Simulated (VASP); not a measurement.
# B17SeN17 (a cell with a defect) in VASP: further runs

Runs on B17SeN17 (a cell with a defect). Level: r2SCANh. Tasks: single point.

All numbers are computed with VASP 6.6.1; they aren't measurements. Logs are shortened: lines on timing, memory, paths and dates and some standing lists are left out, and cuts for length are marked.

### Step 1. The cell of the first run

The cell holds a defect, 35 atoms: a = 7.465 Å, b = 7.465 Å, c = 6.495 Å, α = 90.00°, β = 90.00°, γ = 120.00°.

### Step 2. Single point, r2SCANh

POSCAR reads:

```
B17SeN17
1.0
    7.4650312844      0.0000000000      0.0000000000
   -3.7325156422      6.4649067324      0.0000000000
    0.0000000000      0.0000000000      6.4954828762
B N Se
17 17 1
Direct
    0.1111111083      0.2222222200      0.2500000000
    0.2222222183      0.1111111100      0.7500000000
    0.1111111133      0.5555555600      0.2500000000
    0.2222222183      0.4444444400      0.7500000000
    0.1111111133      0.8888888900      0.2500000000
    0.2222222233      0.7777777800      0.7500000000
    0.4444444433      0.2222222200      0.2500000000
    0.5555555583      0.1111111100      0.7500000000
    0.4444444433      0.5555555600      0.2500000000
    0.4444444433      0.8888888900      0.2500000000
    0.5555555583      0.7777777800      0.7500000000
    0.7777777783      0.2222222200      0.2500000000
    0.8888888883      0.1111111100      0.7500000000
    0.7777777833      0.5555555600      0.2500000000
    0.8888888883      0.4444444400      0.7500000000
    0.7777777783      0.8888888900      0.2500000000
    0.8888888883      0.7777777800      0.7500000000
    0.1111111083      0.2222222200      0.7500000000
    0.2222222183      0.1111111100      0.2500000000
    0.1111111133      0.5555555600      0.7500000000
    0.2222222183      0.4444444400      0.2500000000
    0.1111111133      0.8888888900      0.7500000000
    0.2222222233      0.7777777800      0.2500000000
    0.5555555583      0.1111111100      0.2500000000
    0.4444444433      0.5555555600      0.7500000000
    0.5555555533      0.4444444400      0.2500000000
    0.4444444433      0.8888888900      0.7500000000
    0.5555555583      0.7777777800      0.2500000000
    0.7777777783      0.2222222200      0.7500000000
    0.8888888883      0.1111111100      0.2500000000
    0.7777777833      0.5555555600      0.7500000000
    0.8888888883      0.4444444400      0.2500000000
    0.7777777783      0.8888888900      0.7500000000
    0.8888888883      0.7777777800      0.2500000000
    0.4444444433      0.2222222200      0.7500000000
```

INCAR.step1 reads:

```
SYSTEM = B17SeN17
PREC     = Accurate       ! precision mode
ENCUT    = 520            ! plane-wave cutoff, eV
EDIFF    = 1E-5           ! SCF threshold, eV
ISMEAR   = -1             ! smearing method
SIGMA    = 0.01           ! smearing width, eV
LREAL    = Auto         
LASPH    = .TRUE.         ! aspherical terms in the spheres
NELM     = 80             ! most SCF steps
ALGO     = Normal         ! electronic algorithm
ISIF     = 2              ! what is computed and relaxed
LWAVE    = .TRUE.         ! write WAVECAR
LCHARG   = .FALSE.        ! write CHGCAR
NBANDS   = 94             ! bands
GGA      = PE             ! functional
NELECT   = 144.0
```

INCAR.step2 reads:

```
SYSTEM = B17SeN17
PREC     = Accurate       ! precision mode
ENCUT    = 520            ! plane-wave cutoff, eV
EDIFF    = 1E-7           ! SCF threshold, eV
ISMEAR   = -1             ! smearing method
SIGMA    = 0.01           ! smearing width, eV
LREAL    = Auto         
LASPH    = .TRUE.         ! aspherical terms in the spheres
NELM     = 80             ! most SCF steps
ALGO     = Normal         ! electronic algorithm
ISIF     = 2              ! what is computed and relaxed
LWAVE    = .FALSE.        ! write WAVECAR
LCHARG   = .FALSE.        ! write CHGCAR
METAGGA  = R2SCAN         ! meta-GGA
LHFCALC  = .TRUE.         ! exact exchange
AEXX     = 0.1            ! exact-exchange fraction
LMIXTAU  = .TRUE.       
PRECFOCK = Fast         
NBANDS   = 94             ! bands
ISTART   = 1            
NELECT   = 144.0
```

KPOINTS reads:

```
Automatic mesh
0
Gamma
  1 1 1
  0.25 0.25 0.25
```

Potentials or basis: VASP PAW PBE potentials, release 64 (B, N, Se).

The run is started by

```bash
> cat potpaw_PBE.64/B/POTCAR potpaw_PBE.64/N/POTCAR potpaw_PBE.64/Se/POTCAR > POTCAR
> cp INCAR.step1 INCAR
> mpirun -np 1 vasp_std > vasp.out
> cp INCAR.step2 INCAR
> mpirun -np 1 vasp_std > vasp.out
```

OUTCAR:

```text
SYSTEM = B17SeN17
   PREC = Accurate
   ENCUT = 520
   EDIFF = 1E-7
   ISMEAR = -1
   LREAL = Auto
   LASPH = .TRUE.
   NELM = 80
   ISIF = 2
   METAGGA = R2SCAN
   LHFCALC = .TRUE.
   AEXX = 0.1
   PRECFOCK = Fast
   ISTART = 1
   NELECT = 144.0

 ion  position               nearest neighbor table
   1  0.111  0.222  0.250-  19 1.44  30 1.44  21 1.44
   2  0.222  0.111  0.750-  18 1.44  22 1.44  35 1.44
   3  0.111  0.556  0.250-  23 1.44  32 1.44  21 1.44
   4  0.222  0.444  0.750-  18 1.44  20 1.44  25 1.44
   5  0.111  0.889  0.250-  23 1.44  19 1.44  34 1.44
   6  0.222  0.778  0.750-  22 1.44  27 1.44  20 1.44
[... 16 lines left out ...]
  23  0.222  0.778  0.250-   5 1.44  10 1.44   3 1.44
  24  0.556  0.111  0.250-  12 1.44  10 1.44   7 1.44
  25  0.444  0.556  0.750-  11 1.44   4 1.44
  26  0.556  0.444  0.250-   7 1.44  14 1.44   9 1.44
  27  0.444  0.889  0.750-   6 1.44   8 1.44  11 1.44
  28  0.556  0.778  0.250-  16 1.44   9 1.44  10 1.44
  29  0.778  0.222  0.750-   8 1.44  13 1.44  15 1.44
  30  0.889  0.111  0.250-   1 1.44  12 1.44  16 1.44
  31  0.778  0.556  0.750-  17 1.44  15 1.44
  32  0.889  0.444  0.250-  12 1.44   3 1.44  14 1.44
  33  0.778  0.889  0.750-  11 1.44  17 1.44  13 1.44
  34  0.889  0.778  0.250-  16 1.44  14 1.44   5 1.44
  35  0.444  0.222  0.750-   8 1.44   2 1.44

  LATTYP: Found a hexagonal cell.
 ALAT       =     7.4650312844
 C/A-ratio  =     0.8701213202

  Lattice vectors:

 A1 = (   7.4650312844,   0.0000000000,   0.0000000000)
 A2 = (  -3.7325156422,   6.4649067324,   0.0000000000)
 A3 = (   0.0000000000,   0.0000000000,   6.4954828762)

Analysis of symmetry for initial positions (statically):
=====================================================================
 Subroutine PRICEL returns:
 Original cell was already a primitive cell.

 Routine SETGRP: Setting up the symmetry group for a
 hexagonal supercell.

 Subroutine GETGRP returns: Found  4 space group operations
 (whereof  1 operations were pure point group operations)
 out of a pool of 24 trial point group operations.

The static configuration has the point symmetry C_1 .
 The point group associated with its full space group is C_2v.

Analysis of symmetry for dynamics (positions and initial velocities):
=====================================================================
[... 171 lines left out ...]
   IALGO  =     38    algorithm
   IMIX   =      1    mixing-type and parameters
     AMIX     =   0.40;   BMIX     =  1.00
     AMIX_MAG =   1.60;   BMIX_MAG =  1.00
  volume/ion in A,a.u.               =       8.96        60.44
  Fermi-wavevector in a.u.,A,eV,Ry     =   1.263166  2.387038 21.709310  1.595589
  Thomas-Fermi vector in A             =   2.396537
   LORBIT       =      0    0 simple, 1 ext, 2 COOP (PROOUT), +10 PAW based schemes
   METAGGA = R2SCAN    functional components
   LHFCALC =     T    Hartree Fock is set to
   PRECFOCK=fast      Normal, Fast or Accurate (Low or Medium for compatibility)
   ENCUT4O =  -1.0   cutoff for four orbital integrals eV
   NKREDX  =     1    reduce k-point grid by
   NKREDY  =     1    reduce k-point grid by
   NKREDZ  =     1    reduce k-point grid by
   AEXX    =    0.1000 exact exchange contribution
   HFSCREEN=    0.0000 screening length (either q_TF or 0.3 A-1)
   HFSCREENC=   0.0000 screening length for correlation (either q_TF or 0.3 A-1)
   ENCUTFOCK=  -1.0 apply spherical cutoff to Coloumb kernel
   IVDW    =     0    specifies the selected vdW correction
   LEPSILON=     F    determine dielectric tensor
   LRPA    =     F    only Hartree local field effects (RPA)
 non-spin polarized calculation
  energy-cutoff  :      520.00
  volume of cell :      313.48
 maximum number of plane-waves:      8452
 NGX is ok and might be reduce to    56
  NGX = 30; NGY = 30; NGZ = 28

 number of electron     144.0000000 magnetization

 Free energy of the ion-electron system (eV)
  ---------------------------------------------------
  ext. energy  EPLUGINS =         0.00000000
  ---------------------------------------------------
  free energy    TOTEN  =      -336.99914089 eV

  energy without entropy =     -336.99914089  energy(sigma->0) =     -336.99914089

 E-fermi :   5.6752     XC(G=0): -10.0720

 val. band max:        5.4131677263   @ k =   0.5000   0.2500   0.2500
 cond. band min:       7.0781167228   @ k =   0.5000   0.2500   0.2500
 fundamental gap:      1.6649489964
 Fermi energy:         5.6752091326

 k-point     1 :       0.2500    0.2500    0.2500
  band No.  band energies     occupation
      1     -17.9889      2.00000
      2     -17.4626      2.00000
      3     -17.3677      2.00000
      4     -16.4700      2.00000
      5     -15.9791      2.00000
      6     -15.9239      2.00000
[... 76 lines left out ...]
     83      10.2379      0.00000
     84      10.3322      0.00000

 k-point     2 :       0.5000    0.2500    0.2500
  band No.  band energies     occupation
      1     -17.9838      2.00000
      2     -17.4985      2.00000
      3     -17.3362      2.00000
      4     -16.3589      2.00000
      5     -16.0892      2.00000
      6     -15.9951      2.00000
[... 76 lines left out ...]
     83      10.1177      0.00000
     84      10.6381      0.00000
 [bands above 84 left out]

------------------------ aborting loop because EDIFF is reached ----------------------------------------

  FORCE on cell =-STRESS in cart. coord.  units (eV):
  Direction    XX          YY          ZZ          XY          YZ          ZX
  --------------------------------------------------------------------------------------
  -------------------------------------------------------------------------------------
  Total      102.7912868     55.5247087     17.6169236      0.0000000      0.0000000      0.0000000
  in kB      525.3654965    283.7863704     90.0399646      0.0000000      0.0000000      0.0000000
  external PRESSURE =     299.7306105 kB  Pullay stress =       0.0000000 kB

 VOLUME and BASIS-vectors are now :
 -----------------------------------------------------------------------------
  energy-cutoff  :      520.00
  volume of cell :      313.48
      direct lattice vectors                 reciprocal lattice vectors
     7.465031284  0.000000000  0.000000000     0.133957911  0.077340636  0.000000000
    -3.732515642  6.464906732  0.000000000     0.000000000  0.154681273  0.000000000
     0.000000000  0.000000000  6.495482876     0.000000000  0.000000000  0.153953142

 POSITION                                       TOTAL-FORCE (eV/Angst)
 -----------------------------------------------------------------------------------
     -0.00000      1.43665      1.62387         0.052161      0.233975      0.000000
      1.24417      0.71832      4.87161       -23.200389    -14.675782      0.000000
     -1.24417      3.59161      1.62387        -0.000000     -0.181118      0.000000
     -0.00000      2.87329      4.87161         2.498957      2.859117      0.000000
     -2.48834      5.74658      1.62387        -0.201958     -0.122296      0.000000
     -1.24417      5.02826      4.87161        -0.000000     -0.607848      0.000000
[... 27 lines left out ...]
      3.73252      5.02826      1.62387         0.081153      0.285997      0.000000
      2.48834      1.43665      4.87161        -0.000000     29.875002      0.000000
 -----------------------------------------------------------------------------------
    total drift:                                0.000787     -0.005219     -0.000000

  FREE ENERGIE OF THE ION-ELECTRON SYSTEM (eV)
  ---------------------------------------------------
  free  energy   TOTEN  =      -336.9991408941 eV

  energy  without entropy=     -336.9991408941  energy(sigma->0) =     -336.99914089
```

Wall time 50 min (1 thread of Intel Xeon Platinum 8488C (Sapphire Rapids), shared host); peak memory 0.48 GiB.

What came out:

* Free energy: -336.9991 eV
* Largest force: 29.875 eV/Å

Forces on the atoms (eV/Å):
```
B     0.052   0.234   0.000
B   -23.200 -14.676   0.000
B     0.000  -0.181   0.000
B     2.499   2.859   0.000
B    -0.202  -0.122   0.000
B     0.000  -0.608   0.000
B     0.000   0.639   0.000
B    23.200 -14.676   0.000
B     0.364  -0.157   0.000
B     0.202  -0.122   0.000
B    -0.203  -3.819   0.000
B    -0.052   0.234   0.000
B     0.000  -0.431   0.000
B    -0.364  -0.157   0.000
B    -2.499   2.859   0.000
B     0.000  -0.302   0.000
B     0.203  -3.819   0.000
N    -1.396  -0.995   0.000
N    -0.093  -0.142   0.000
N     0.000  -0.247   0.000
N    -0.210  -0.152   0.000
N    -0.622  -0.058   0.000
N     0.000   0.084   0.000
N     0.093  -0.142   0.000
N    -2.941   1.519   0.000
N     0.000  -0.118   0.000
N     0.622  -0.058   0.000
N    -0.081   0.286   0.000
N     1.396  -0.995   0.000
N     0.000   0.029   0.000
N     2.941   1.519   0.000
N     0.210  -0.152   0.000
N     0.000   1.705   0.000
N     0.081   0.286   0.000
Se    0.000  29.875   0.000
```

Caveat: the k points lie up to 0.97 Å⁻¹ apart; the cell carries a net charge on a neutralising background, which shifts energy and pressure; the cell is charged against a uniform background, so pressure and absolute levels hang on convention; the PAW data sets were made with another functional, which shifts forces and pressure a little.

### Step 3. Single point, r2SCANh

POSCAR is that of step 2.

INCAR.step1 reads:

```
SYSTEM = B17SeN17
  ALGO = Normal
  EDIFF = 1E-5
  ENCUT = 520
  GGA = PE
  ISIF = 2
  ISMEAR = -1
  LASPH = .TRUE.
  LCHARG = .FALSE.
  LREAL = Auto
  LWAVE = .TRUE.
  NBANDS = 94
  NELM = 60
  PREC = Accurate
  SIGMA = 0.01
```

INCAR.step2 reads:

```
SYSTEM = B17SeN17
  AEXX = 0.1
  ALGO = Normal
  EDIFF = 1E-7
  ENCUT = 520
  ISIF = 2
  ISMEAR = -1
  ISTART = 1
  LASPH = .TRUE.
  LCHARG = .FALSE.
  LHFCALC = .TRUE.
  LMIXTAU = .TRUE.
  LREAL = Auto
  LWAVE = .FALSE.
  METAGGA = R2SCAN
  NBANDS = 94
  NELM = 60
  PREC = Accurate
  PRECFOCK = Fast
  SIGMA = 0.01
```

KPOINTS is that of step 2.

Potentials or basis: VASP PAW PBE potentials, release 64 (B, N, Se).

The run is started by

```bash
> cat potpaw_PBE.64/B/POTCAR potpaw_PBE.64/N/POTCAR potpaw_PBE.64/Se/POTCAR > POTCAR
> cp INCAR.step1 INCAR
> mpirun -np 1 vasp_std > vasp.out
> cp INCAR.step2 INCAR
> mpirun -np 1 vasp_std > vasp.out
```

Run time: 48 min. Hardware: 1 thread of Intel Xeon Platinum 8488C (Sapphire Rapids), shared host; peak memory 0.49 GiB.

Results (log left out):

* Free energy: -345.9114 eV
* Pressure: 18.5 GPa
* Largest force: 30.760 eV/Å
* Band gap on the k mesh: 1.14 eV

Forces on the atoms (eV/Å):
```
B    -0.126   0.165   0.000
B   -25.802 -13.366   0.000
B     0.000  -0.132   0.000
B     1.700   0.717   0.000
B    -0.148  -0.193   0.000
B     0.000  -0.743   0.000
B     0.000   0.347   0.000
B    25.802 -13.366   0.000
B     0.087  -0.016   0.000
B     0.148  -0.193   0.000
B     1.768  -1.682   0.000
B     0.126   0.165   0.000
B     0.000  -0.569   0.000
B    -0.087  -0.016   0.000
B    -1.700   0.717   0.000
B     0.000  -0.131   0.000
B    -1.768  -1.682   0.000
N    -0.672  -0.598   0.000
N     0.067  -0.020   0.000
N     0.000   0.676   0.000
N    -0.050  -0.078   0.000
N     0.703  -0.085   0.000
N     0.000   0.111   0.000
N    -0.067  -0.020   0.000
N    -3.480  -0.499   0.000
N     0.000  -0.205   0.000
N    -0.703  -0.085   0.000
N    -0.077   0.127   0.000
N     0.672  -0.598   0.000
N     0.000   0.030   0.000
N     3.480  -0.499   0.000
N     0.050  -0.078   0.000
N     0.000   0.910   0.000
N     0.077   0.127   0.000
Se    0.000  30.760   0.000
```

Stress tensor (GPa, compression positive):
```
41.29  0.00  0.00
 0.00 12.26  0.00
 0.00  0.00  1.85
```

Levels at points of the mesh, in eV from the valence-band top:
| k point | band 67 | band 68 | band 69 | band 70 | band 71 | band 72 | band 73 | band 74 | band 75 | band 76 |
| --- | --- | --- | --- | --- | --- | --- | --- | --- | --- | --- |
| (0.25, 0.25, 0.25) | -1.07 | -0.87 | -0.49 | -0.31 | 0.00 | 1.14 | 4.46 | 5.52 | 5.81 | 6.18 |

Caveat: the k points lie up to 0.97 Å⁻¹ apart; the PAW data sets were made with another functional, which shifts forces and pressure a little.
